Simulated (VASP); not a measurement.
# BaOsO3 (Pm-3m) in VASP: single point with PBEsol+D3(BJ)

Aim: the single point of BaOsO3 with PBEsol+D3(BJ).

Everything below comes from runs of VASP 6.6.1. Logs are shortened: lines on timing, memory, paths and dates and some standing lists are left out, and cuts for length are marked.

## Step 1: The crystal as given

The structure is cubic, space group Pm-3m (No. 221). Conventional cell: a = 4.064 Å, b = 4.064 Å, c = 4.064 Å, α = 90.00°, β = 90.00°, γ = 90.00°. Ba (site symmetry m-3m) is surrounded by 12 O at 2.87 Å. Around Os (site symmetry m-3m) lie 6 O at 2.03 Å. O (site symmetry 4/mmm) has 2 Os at 2.03 Å as nearest neighbours.

The cell comes from a database or a generator and needn't be the stable form of this composition.

## Step 2: Single point, PBEsol+D3(BJ)

Contents of INCAR:

```
PREC = Accurate ; ENCUT = 520
EDIFF = 1E-7 ; ISMEAR = 1
SIGMA = 0.3 ; LREAL = F
LASPH = T ; NELM = 100
ALGO = Normal ; ISIF = 2
LWAVE = F ; LCHARG = F
GGA = PS ; IVDW = 12
NBANDS = 26
```

Contents of KPOINTS:

```
Automatic mesh
0
Gamma
  5 5 5
```

Contents of POSCAR:

```
BaOsO3
1.0
    4.0642300000      0.0000000000      0.0000000000
    0.0000000000      4.0642300000      0.0000000000
    0.0000000000      0.0000000000      4.0642300000
Ba Os O
1 1 3
Direct
    0.0000000000      0.0000000000      0.0000000000
    0.5000000000      0.5000000000      0.5000000000
    0.0000000000      0.5000000000      0.5000000000
    0.5000000000      0.0000000000      0.5000000000
    0.5000000000      0.5000000000      0.0000000000
```

Potentials or basis: VASP PAW PBE potentials, release 64 (Ba_sv, Os, O).

On the command line:

```bash
$ cat potpaw_PBE.64/Ba_sv/POTCAR potpaw_PBE.64/Os/POTCAR potpaw_PBE.64/O/POTCAR > POTCAR
$ mpirun -np 1 vasp_std > vasp.out
```

OUTCAR:

```text
PREC = Accurate
   ENCUT = 520
   EDIFF = 1E-7
   ISMEAR = 1
   LREAL = F
   LASPH = T
   NELM = 100
   ISIF = 2
   GGA = PS
   IVDW = 12
 IVDW          = 12

 ion  position               nearest neighbor table
   1  0.000  0.000  0.000-   3 2.87   4 2.87   5 2.87   3 2.87   4 2.87   3 2.87   5 2.87   3 2.87
                             4 2.87   5 2.87   4 2.87   5 2.87   2 3.52   2 3.52   2 3.52   2 3.52
   2  0.500  0.500  0.500-   3 2.03   4 2.03   5 2.03   5 2.03   4 2.03   3 2.03   1 3.52   1 3.52
                             1 3.52   1 3.52   1 3.52   1 3.52   1 3.52   1 3.52
   3  0.000  0.500  0.500-   2 2.03   2 2.03   1 2.87   1 2.87   1 2.87   1 2.87
   4  0.500  0.000  0.500-   2 2.03   2 2.03   1 2.87   1 2.87   1 2.87   1 2.87
   5  0.500  0.500  0.000-   2 2.03   2 2.03   1 2.87   1 2.87   1 2.87   1 2.87

  LATTYP: Found a simple cubic cell.
 ALAT       =     4.0642300000

  Lattice vectors:

 A1 = (   4.0642300000,   0.0000000000,   0.0000000000)
 A2 = (   0.0000000000,   4.0642300000,   0.0000000000)
 A3 = (   0.0000000000,   0.0000000000,   4.0642300000)

Analysis of symmetry for initial positions (statically):
=====================================================================
 Subroutine PRICEL returns:
 Original cell was already a primitive cell.

 Routine SETGRP: Setting up the symmetry group for a
 simple cubic supercell.

 Subroutine GETGRP returns: Found 48 space group operations
 (whereof 48 operations were pure point group operations)
 out of a pool of 48 trial point group operations.

The static configuration has the point symmetry O_h .

Analysis of symmetry for dynamics (positions and initial velocities):
=====================================================================
 Subroutine PRICEL returns:
 Original cell was already a primitive cell.

 Routine SETGRP: Setting up the symmetry group for a
 simple cubic supercell.

 Subroutine GETGRP returns: Found 48 space group operations
 (whereof 48 operations were pure point group operations)
 out of a pool of 48 trial point group operations.

The dynamic configuration has the point symmetry O_h .

 Subroutine INISYM returns: Found 48 space group operations
 (whereof 48 operations are pure point group operations),
 and found     1 'primitive' translations

----------------------------------------------------------------------------------------

                                     Primitive cell

  volume of cell :      67.1328

  direct lattice vectors                    reciprocal lattice vectors
     4.064230000  0.000000000  0.000000000     0.246049067  0.000000000  0.000000000
     0.000000000  4.064230000  0.000000000     0.000000000  0.246049067  0.000000000
     0.000000000  0.000000000  4.064230000     0.000000000  0.000000000  0.246049067

  length of vectors
     4.064230000  4.064230000  4.064230000     0.246049067  0.246049067  0.246049067

  position of ions in fractional coordinates (direct lattice)
     0.000000000  0.000000000  0.000000000
     0.500000000  0.500000000  0.500000000
     0.000000000  0.500000000  0.500000000
     0.500000000  0.000000000  0.500000000
     0.500000000  0.500000000  0.000000000

  ion indices of the primitive-cell ions
   primitive index   ion index
                 1           1
                 2           2
                 3           3
                 4           4
                 5           5

----------------------------------------------------------------------------------------

 KPOINTS: Automatic mesh

Automatic generation of k-mesh.
 Grid dimensions read from file:
 generate k-points for:    5    5    5

 Generating k-lattice:

  Cartesian coordinates                     Fractional coordinates (reciprocal lattice)
     0.049209813  0.000000000  0.000000000     0.200000000  0.000000000  0.000000000
     0.000000000  0.049209813  0.000000000     0.000000000  0.200000000  0.000000000
     0.000000000  0.000000000  0.049209813     0.000000000  0.000000000  0.200000000

  Length of vectors
     0.049209813  0.049209813  0.049209813

  Shift w.r.t. Gamma in fractional coordinates (k-lattice)
     0.000000000  0.000000000  0.000000000

 Subroutine IBZKPT returns following result:
 ===========================================

 Found     10 irreducible k-points:

 Following reciprocal coordinates:
            Coordinates               Weight
  0.000000  0.000000  0.000000      1.000000
  0.200000  0.000000  0.000000      6.000000
  0.400000  0.000000  0.000000      6.000000
  0.200000  0.200000  0.000000     12.000000
  0.400000  0.200000  0.000000     24.000000
  0.400000  0.400000  0.000000     12.000000
  0.200000  0.200000  0.200000      8.000000
  0.400000  0.200000  0.200000     24.000000
  0.400000  0.400000  0.200000     24.000000
  0.400000  0.400000  0.400000      8.000000
   k-points           NKPTS =     10   k-points in BZ     NKDIM =     10   number of bands    NBANDS=     26
   number of dos      NEDOS =    301   number of ions     NIONS =      5
   total plane-waves  NPLWV =  27000
   dimension x,y,z NGX =    30 NGY =   30 NGZ =   30
   dimension x,y,z NGXF=    60 NGYF=   60 NGZF=   60
   ions per type =               1   1   3
   NGX,Y,Z   is equivalent  to a cutoff of  12.27, 12.27, 12.27 a.u.
   NGXF,Y,Z  is equivalent  to a cutoff of  24.54, 24.54, 24.54 a.u.
 SYSTEM =  unknown system
   PREC   = accura    normal or accurate (medium, high low for compatibility)
   ISTART =      0    job   : 0-new  1-cont  2-samecut
   ICHARG =      2    charge: 1-file 2-atom 10-const
   ISPIN  =      1    spin polarized calculation?
   LNONCOLLINEAR =      F non collinear calculations
   LSORBIT =      F    spin-orbit coupling
   LASPH  =      T    aspherical Exc in radial PAW
   ENCUT  =  520.0 eV  38.22 Ry    6.18 a.u.   7.56  7.56  7.56*2*pi/ulx,y,z
   NELM   =    100;   NELMIN=  2; NELMDL= -5     # of ELM steps
   EDIFF  = 0.1E-06   stopping-criterion for ELM
   LREAL  =      F    real-space projection
   EDIFFG = 0.1E-05   stopping-criterion for IOM
   NSW    =      0    number of steps for IOM
   IBRION =     -1    ionic relax: 0-MD 1-quasi-New 2-CG
   NFREE  =      0    steps in history (QN), initial steepest desc. (CG)
   ISIF   =      2    stress and relaxation
   ISYM   =      2    0-nonsym 1-usesym 2-fastsym
   POTIM  = 0.5000    time-step for ionic-motion
   TEBEG  =    0.0;   TEEND  =   0.0 temperature during run
   PSTRESS=    0.0 pullay stress
   NELECT =      36.0000    total number of electrons
   NUPDOWN=      -1.0000    fix difference up-down
   EMIN   =  10.00;   EMAX   =-10.00  energy-range for DOS
   EFERMI =   0.00;   METHOD = LEGACY
   ISMEAR =     1;   SIGMA  =   0.30  broadening in eV -4-tet -1-fermi 0-gaus
   EFERMI_NEDOS =   21; number of points for ismear=-14 and -15
   IALGO  =     38    algorithm
   IMIX   =      4    mixing-type and parameters
     AMIX     =   0.40;   BMIX     =  1.00
     AMIX_MAG =   1.60;   BMIX_MAG =  1.00
  volume/ion in A,a.u.               =      13.43        90.61
  Fermi-wavevector in a.u.,A,eV,Ry     =   1.330038  2.513407 24.068721  1.769001
  Thomas-Fermi vector in A             =   2.459155
   LORBIT       =      0    0 simple, 1 ext, 2 COOP (PROOUT), +10 PAW based schemes
   GGA     = PS    functional components
   LHFCALC =     F    Hartree Fock is set to
   AEXX    =    0.0000 exact exchange contribution
   IVDW    =    12    specifies the selected vdW correction
   LEPSILON=     F    determine dielectric tensor
   LRPA    =     F    only Hartree local field effects (RPA)
 non-spin polarized calculation
 Methfessel and Paxton  Order N= 1 SIGMA  =   0.30
  energy-cutoff  :      520.00
  volume of cell :       67.13
 maximum number of plane-waves:      1839
 NGX is ok and might be reduce to    30
   NGX = 15   NGY = 15   NGZ = 15

 number of electron      35.9999978 magnetization

 Free energy of the ion-electron system (eV)
  ---------------------------------------------------
  ext. energy  EPLUGINS =         0.00000000
  ---------------------------------------------------
  free energy    TOTEN  =       -38.39122005 eV

  energy without entropy =      -38.33146937  energy(sigma->0) =      -38.37130316

 E-fermi :   5.2527     XC(G=0): -11.5979

 val. band max:        5.2381272613   @ k =   0.4000   0.2000   0.2000
 cond. band min:       5.3238623405   @ k =   0.4000   0.4000   0.2000
 fundamental gap:      0.0857350792
 Fermi energy:         5.2526585336

 k-point     1 :       0.0000    0.0000    0.0000
  band No.  band energies     occupation
      1     -21.8533      2.00000
      2     -14.4563      2.00000
      3     -13.7287      2.00000
      4     -13.7287      2.00000
      5      -7.0293      2.00000
      6      -7.0293      2.00000
[... 18 lines left out ...]
     25      11.4686      0.00000
     26      11.4686      0.00000

 k-point     2 :       0.2000    0.0000    0.0000
  band No.  band energies     occupation
      1     -21.8185      2.00000
      2     -14.4574      2.00000
      3     -13.7183      2.00000
      4     -13.6426      2.00000
      5      -6.9829      2.00000
      6      -6.9829      2.00000
[... 18 lines left out ...]
     25      11.2657      0.00000
     26      11.7692      0.00000

 k-point     3 :       0.4000    0.0000    0.0000
  band No.  band energies     occupation
      1     -21.7609      2.00000
      2     -14.5553      2.00000
      3     -13.7015      2.00000
      4     -13.3643      2.00000
      5      -6.9051      2.00000
      6      -6.9051      2.00000
[... 166 lines left out ...]
 k-point     9 :       0.4000    0.4000    0.2000
  band No.  band energies     occupation
      1     -21.6751      2.00000
      2     -13.9248      2.00000
      3     -13.4747      2.00000
      4     -13.4669      2.00000
      5      -7.2956      2.00000
      6      -7.2865      2.00000
[... 18 lines left out ...]
     25      11.3890      0.00000
     26      12.6532      0.00000

 k-point    10 :       0.4000    0.4000    0.4000
  band No.  band energies     occupation
      1     -21.6418      2.00000
      2     -13.5508      2.00000
      3     -13.4020      2.00000
      4     -13.4020      2.00000
      5      -7.5964      2.00000
      6      -7.5964      2.00000
[... 18 lines left out ...]
     25      12.5072      0.00000
     26      12.5072      0.00000

------------------------ aborting loop because EDIFF is reached ----------------------------------------

 Edisp (eV)   -1.21784

 E8    (eV) :    -0.8462

  FORCE on cell =-STRESS in cart. coord.  units (eV):
  Direction    XX          YY          ZZ          XY          YZ          ZX
  --------------------------------------------------------------------------------------
  -------------------------------------------------------------------------------------
  Total      -4.36082    -4.36082    -4.36082     0.00000    -0.00000     0.00000
  in kB    -104.07437  -104.07437  -104.07437     0.00000    -0.00000     0.00000
  external pressure =     -104.07 kB  Pullay stress =        0.00 kB

 VOLUME and BASIS-vectors are now :
 -----------------------------------------------------------------------------
  energy-cutoff  :      520.00
  volume of cell :       67.13
      direct lattice vectors                 reciprocal lattice vectors
     4.064230000  0.000000000  0.000000000     0.246049067  0.000000000  0.000000000
     0.000000000  4.064230000  0.000000000     0.000000000  0.246049067  0.000000000
     0.000000000  0.000000000  4.064230000     0.000000000  0.000000000  0.246049067

 POSITION                                       TOTAL-FORCE (eV/Angst)
 -----------------------------------------------------------------------------------
      0.00000      0.00000      0.00000         0.000000      0.000000      0.000000
      2.03212      2.03212      2.03212         0.000000      0.000000      0.000000
      0.00000      2.03212      2.03212         0.000000      0.000000      0.000000
      2.03212      0.00000      2.03212         0.000000      0.000000      0.000000
      2.03212      2.03212      0.00000         0.000000      0.000000      0.000000
 -----------------------------------------------------------------------------------
    total drift:                                0.000000      0.000000     -0.000000

  FREE ENERGIE OF THE ION-ELECTRON SYSTEM (eV)
  ---------------------------------------------------
  free  energy   TOTEN  =       -39.6090550690 eV

  energy  without entropy=      -39.5493043884  energy(sigma->0) =      -39.58913818
```

Wall time 14 s (1 thread of Intel Xeon Platinum 8559C (Emerald Rapids), shared host); peak memory 0.19 GiB.

Results:

```
Free energy                : -39.6091 eV
Pressure                   : -10.4 GPa
Band gap on the k mesh     : none (metal or under the smearing width)
Dispersion energy per atom : -0.244 eV
```

Levels at points of the mesh, in eV from the Fermi level:
```tsv
k point	band 15	band 16	band 17	band 18	band 19	band 20	band 21	band 22	band 23	band 24
(0.00, 0.00, 0.00)	-2.89	-2.89	-2.80	-2.80	-2.80	0.19	0.19	2.61	2.61	3.60
```

Caveat: three body term missing; the PAW data sets were made with another functional, which shifts forces and pressure a little; pairwise dispersion overbinds metals, which lowers pressure and volume.
